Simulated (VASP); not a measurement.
# YZr (P-6m2) in VASP: single point with r2SCAN

Aim: the single point of YZr with r2SCAN.

Program: VASP 6.6.1. These are calculated values, not measurements. Logs are shortened: lines on timing, memory, paths and dates and some standing lists are left out, and cuts for length are marked.

## (1) Starting point

The structure is hexagonal, space group P-6m2 (No. 187). The conventional cell has a = 3.424 Å, b = 3.424 Å, c = 5.403 Å, α = 90.00°, β = 90.00°, γ = 120.00°. Y (site symmetry -6m2) has 6 Zr at 3.35 Å and 6 Y at 3.42 Å as nearest neighbours. Zr (site symmetry -6m2) is surrounded by 6 Y at 3.35 Å and 6 Zr at 3.42 Å.

The cell comes from a database or a generator and needn't be the stable form of this composition.

## (2) Single point, r2SCAN

POSCAR reads:

```
YZr
1.0
    3.4235833799      0.0000000000      0.0000000000
   -1.7117916900      2.9649101790      0.0000000000
    0.0000000000      0.0000000000      5.4025870000
Y Zr
1 1
Direct
    0.6666666667      0.3333333333      0.5000000000
    0.3333333333      0.6666666667      0.0000000000
```

INCAR.step1 reads:

```
SYSTEM = YZr
PREC = Accurate
ENCUT = 520
ISMEAR = 0
SIGMA = 0.15
LREAL = .False.
LASPH = .True.
NELM = 100
NBANDS = 18
GGA = PE
ALGO = Normal
EDIFF = 1E-4
LWAVE = .True.
LCHARG = .False.
```

INCAR.step2 reads:

```
SYSTEM = YZr
PREC = Accurate
ENCUT = 520
EDIFF = 1E-7
ISMEAR = 0
SIGMA = 0.15
LREAL = .False.
LASPH = .True.
NELM = 100
ALGO = Normal
ISIF = 2
LWAVE = .False.
LCHARG = .False.
METAGGA = R2SCAN
LMIXTAU = .True.
NBANDS = 18
ISTART = 1
```

KPOINTS reads:

```
regular mesh
0
Gamma
  18 18 10
  0 0 0
```

Potentials or basis: VASP PAW PBE potentials, release 64 (Y_sv, Zr_sv).

Launch:

```sh
$ cat potpaw_PBE.64/Y_sv/POTCAR potpaw_PBE.64/Zr_sv/POTCAR > POTCAR
$ cp INCAR.step1 INCAR
$ mpirun -np 1 vasp_std > vasp.out
$ cp INCAR.step2 INCAR
$ mpirun -np 1 vasp_std > vasp.out
```

OUTCAR:

```text
SYSTEM = YZr
   PREC = Accurate
   ENCUT = 520
   EDIFF = 1E-7
   ISMEAR = 0
   LREAL = .False.
   LASPH = .True.
   NELM = 100
   ISIF = 2
   METAGGA = R2SCAN
   ISTART = 1

 ion  position               nearest neighbor table
   1  0.667  0.333  0.500-   2 3.35   2 3.35   2 3.35   2 3.35   2 3.35   2 3.35
   2  0.333  0.667  0.000-   1 3.35   1 3.35   1 3.35   1 3.35   1 3.35   1 3.35

  LATTYP: Found a hexagonal cell.
 ALAT       =     3.4235833799
 C/A-ratio  =     1.5780503643

  Lattice vectors:

 A1 = (   3.4235833799,   0.0000000000,   0.0000000000)
 A2 = (  -1.7117916900,   2.9649101790,   0.0000000000)
 A3 = (   0.0000000000,   0.0000000000,   5.4025870000)

Analysis of symmetry for initial positions (statically):
=====================================================================
 Subroutine PRICEL returns:
 Original cell was already a primitive cell.

 Routine SETGRP: Setting up the symmetry group for a
 hexagonal supercell.

 Subroutine GETGRP returns: Found 12 space group operations
 (whereof 12 operations were pure point group operations)
 out of a pool of 24 trial point group operations.

The static configuration has the point symmetry D_3h.

Analysis of symmetry for dynamics (positions and initial velocities):
=====================================================================
 Subroutine PRICEL returns:
 Original cell was already a primitive cell.

 Routine SETGRP: Setting up the symmetry group for a
 hexagonal supercell.

 Subroutine GETGRP returns: Found 12 space group operations
 (whereof 12 operations were pure point group operations)
 out of a pool of 24 trial point group operations.

The dynamic configuration has the point symmetry D_3h.

 Subroutine INISYM returns: Found 12 space group operations
 (whereof 12 operations are pure point group operations),
 and found     1 'primitive' translations

----------------------------------------------------------------------------------------

                                     Primitive cell

  volume of cell :      54.8396

  direct lattice vectors                    reciprocal lattice vectors
     3.423583380  0.000000000  0.000000000     0.292091615  0.168639173  0.000000000
    -1.711791690  2.964910179  0.000000000     0.000000000  0.337278346  0.000000000
     0.000000000  0.000000000  5.402587000     0.000000000  0.000000000  0.185096510

  length of vectors
     3.423583380  3.423583380  5.402587000     0.337278346  0.337278346  0.185096510

  position of ions in fractional coordinates (direct lattice)
     0.666666667  0.333333333  0.500000000
     0.333333333  0.666666667  0.000000000

  ion indices of the primitive-cell ions
   primitive index   ion index
                 1           1
                 2           2

----------------------------------------------------------------------------------------

 KPOINTS: regular mesh

Automatic generation of k-mesh.
 Grid dimensions read from file:
 generate k-points for:   18   18   10

 Generating k-lattice:

  Cartesian coordinates                     Fractional coordinates (reciprocal lattice)
     0.016227312  0.009368843  0.000000000     0.055555556  0.000000000  0.000000000
     0.000000000  0.018737686  0.000000000     0.000000000  0.055555556  0.000000000
     0.000000000  0.000000000  0.018509651     0.000000000  0.000000000  0.100000000

  Length of vectors
     0.018737686  0.018737686  0.018509651

  Shift w.r.t. Gamma in fractional coordinates (k-lattice)
     0.000000000  0.000000000  0.000000000

 Subroutine IBZKPT returns following result:
 ===========================================

 Found    222 irreducible k-points:

 Following reciprocal coordinates:
            Coordinates               Weight
  0.000000  0.000000  0.000000      1.000000
  0.055556 -0.000000  0.000000      6.000000
  0.111111 -0.000000  0.000000      6.000000
  0.166667  0.000000  0.000000      6.000000
  0.222222  0.000000  0.000000      6.000000
  0.277778  0.000000  0.000000      6.000000
[... 16 lines left out ...]
  0.333333  0.111111  0.000000     12.000000
  0.388889  0.111111  0.000000     12.000000
 [... further k-points ...]
   k-points           NKPTS =    222   k-points in BZ     NKDIM =    222   number of bands    NBANDS=     18
   number of dos      NEDOS =    301   number of ions     NIONS =      2
   total plane-waves  NPLWV =  31360
   dimension x,y,z NGX =    28 NGY =   28 NGZ =   40
   dimension x,y,z NGXF=    56 NGYF=   56 NGZF=   80
   ions per type =               1   1
   NGX,Y,Z   is equivalent  to a cutoff of  13.60, 13.60, 12.31 a.u.
   NGXF,Y,Z  is equivalent  to a cutoff of  27.19, 27.19, 24.62 a.u.
 SYSTEM =  YZr
   PREC   = accura    normal or accurate (medium, high low for compatibility)
   ISTART =      1    job   : 0-new  1-cont  2-samecut
   ICHARG =      0    charge: 1-file 2-atom 10-const
   ISPIN  =      1    spin polarized calculation?
   LNONCOLLINEAR =      F non collinear calculations
   LSORBIT =      F    spin-orbit coupling
   LASPH  =      T    aspherical Exc in radial PAW
   ENCUT  =  520.0 eV  38.22 Ry    6.18 a.u.   6.37  6.37 10.05*2*pi/ulx,y,z
   NELM   =    100;   NELMIN=  2; NELMDL=  0     # of ELM steps
   EDIFF  = 0.1E-06   stopping-criterion for ELM
   LREAL  =      F    real-space projection
   EDIFFG = 0.1E-05   stopping-criterion for IOM
   NSW    =      0    number of steps for IOM
   IBRION =     -1    ionic relax: 0-MD 1-quasi-New 2-CG
   NFREE  =      0    steps in history (QN), initial steepest desc. (CG)
   ISIF   =      2    stress and relaxation
   ISYM   =      2    0-nonsym 1-usesym 2-fastsym
   POTIM  = 0.5000    time-step for ionic-motion
   TEBEG  =    0.0;   TEEND  =   0.0 temperature during run
   PSTRESS=    0.0 pullay stress
   NELECT =      23.0000    total number of electrons
   NUPDOWN=      -1.0000    fix difference up-down
   EMIN   =  10.00;   EMAX   =-10.00  energy-range for DOS
   EFERMI =   0.00;   METHOD = LEGACY
   ISMEAR =     0;   SIGMA  =   0.15  broadening in eV -4-tet -1-fermi 0-gaus
   EFERMI_NEDOS =   21; number of points for ismear=-14 and -15
   IALGO  =     38    algorithm
   IMIX   =      4    mixing-type and parameters
     AMIX     =   0.40;   BMIX     =  1.00
     AMIX_MAG =   1.60;   BMIX_MAG =  1.00
  volume/ion in A,a.u.               =      27.42       185.04
  Fermi-wavevector in a.u.,A,eV,Ry     =   1.225423  2.315714 20.431346  1.501662
  Thomas-Fermi vector in A             =   2.360461
   LORBIT       =      0    0 simple, 1 ext, 2 COOP (PROOUT), +10 PAW based schemes
   METAGGA = R2SCAN    functional components
   LHFCALC =     F    Hartree Fock is set to
   AEXX    =    0.0000 exact exchange contribution
   IVDW    =     0    specifies the selected vdW correction
   LEPSILON=     F    determine dielectric tensor
   LRPA    =     F    only Hartree local field effects (RPA)
 non-spin polarized calculation
 Gauss-broadening in eV      SIGMA  =   0.15
  energy-cutoff  :      520.00
  volume of cell :       54.84
 maximum number of plane-waves:      1498
 NGX is ok and might be reduce to    28
   NGX = 13   NGY = 13   NGZ = 21

 number of electron      22.9999999 magnetization

 Free energy of the ion-electron system (eV)
  ---------------------------------------------------
  ext. energy  EPLUGINS =         0.00000000
  ---------------------------------------------------
  free energy    TOTEN  =       -42.79050900 eV

  energy without entropy =      -42.75894038  energy(sigma->0) =      -42.77472469

 E-fermi :   5.5368     XC(G=0): -10.9973

 val. band max:        5.5346242226   @ k =   0.3333   0.2222   0.4000
 cond. band min:       5.5370543801   @ k =   0.2222   0.0556   0.1000
 fundamental gap:      0.0024301575
 Fermi energy:         5.5367593189

 k-point     1 :       0.0000    0.0000    0.0000
  band No.  band energies     occupation
      1     -45.0403      2.00000
      2     -38.1622      2.00000
      3     -22.4524      2.00000
      4     -22.1101      2.00000
      5     -22.1101      2.00000
      6     -17.5110      2.00000
[... 10 lines left out ...]
     17       8.2283      0.00000
     18       8.2283      0.00000

 k-point     2 :       0.0556   -0.0000    0.0000
  band No.  band energies     occupation
      1     -45.0390      2.00000
      2     -38.1598      2.00000
      3     -22.4499      2.00000
      4     -22.1228      2.00000
      5     -22.1130      2.00000
      6     -17.5088      2.00000
[... 10 lines left out ...]
     17       8.1645      0.00000
     18       8.3023      0.00000

 k-point     3 :       0.1111   -0.0000    0.0000
  band No.  band energies     occupation
      1     -45.0352      2.00000
      2     -38.1526      2.00000
      3     -22.4427      2.00000
      4     -22.1593      2.00000
      5     -22.1216      2.00000
      6     -17.5026      2.00000
[... 10 lines left out ...]
     17       8.1026      0.00000
     18       8.5223      0.00000

 k-point     4 :       0.1667    0.0000    0.0000
  band No.  band energies     occupation
      1     -45.0293      2.00000
      2     -38.1417      2.00000
      3     -22.4317      2.00000
      4     -22.2148      2.00000
      5     -22.1346      2.00000
      6     -17.4930      2.00000
[... 375 lines left out ...]
      4     -22.3864      2.00000
      5     -22.2077      2.00000
      6     -17.7270      2.00000
[... 10 lines left out ...]
     17       9.5166      0.00000
     18      10.9927      0.00000

 k-point    23 :       0.3333    0.1111    0.0000
  band No.  band energies     occupation
      1     -44.9997      2.00000
      2     -38.0862      2.00000
      3     -22.4633      2.00000
      4     -22.3759      2.00000
      5     -22.2241      2.00000
      6     -17.8042      2.00000
[... 10 lines left out ...]
     17      10.1112      0.00000
     18      11.3632      0.00000

 k-point    24 :       0.3889    0.1111    0.0000
  band No.  band energies     occupation
      1     -44.9960      2.00000
      2     -38.0793      2.00000
      3     -22.4931      2.00000
      4     -22.3691      2.00000
      5     -22.2347      2.00000
      6     -17.8540      2.00000
[... 10 lines left out ...]
     17      10.6693      0.00000
     18      11.3758      0.00000

 [... further k-points ...]
[... 5 lines left out ...]
  --------------------------------------------------------------------------------------
  -------------------------------------------------------------------------------------
  Total        0.1927427      0.1927427     -0.0617339     -0.0000000      0.0000000     -0.0000000
  in kB        5.6311124      5.6311124     -1.8035998     -0.0000000      0.0000000     -0.0000000
  external PRESSURE =       3.1528750 kB  Pullay stress =       0.0000000 kB

 VOLUME and BASIS-vectors are now :
 -----------------------------------------------------------------------------
  energy-cutoff  :      520.00
  volume of cell :       54.84
      direct lattice vectors                 reciprocal lattice vectors
     3.423583380  0.000000000  0.000000000     0.292091615  0.168639173  0.000000000
    -1.711791690  2.964910179  0.000000000     0.000000000  0.337278346  0.000000000
     0.000000000  0.000000000  5.402587000     0.000000000  0.000000000  0.185096510

 POSITION                                       TOTAL-FORCE (eV/Angst)
 -----------------------------------------------------------------------------------
      1.71179      0.98830      2.70129         0.000000     -0.000000      0.000000
     -0.00000      1.97661      0.00000        -0.000000      0.000000      0.000000
 -----------------------------------------------------------------------------------
    total drift:                                0.000000     -0.000000     -0.000000

  FREE ENERGIE OF THE ION-ELECTRON SYSTEM (eV)
  ---------------------------------------------------
  free  energy   TOTEN  =       -42.7905090026 eV

  energy  without entropy=      -42.7589403804  energy(sigma->0) =      -42.77472469
```

Wall time 10 min (1 thread of Intel Xeon Platinum 8488C (Sapphire Rapids), shared host); peak memory 0.39 GiB.

What came out:

- Free energy: -42.7905 eV
- Pressure: 0.3 GPa
- Band gap on the k mesh: none (metal or under the smearing width)

Caveat: the PAW data sets were made with another functional, which shifts forces and pressure a little.
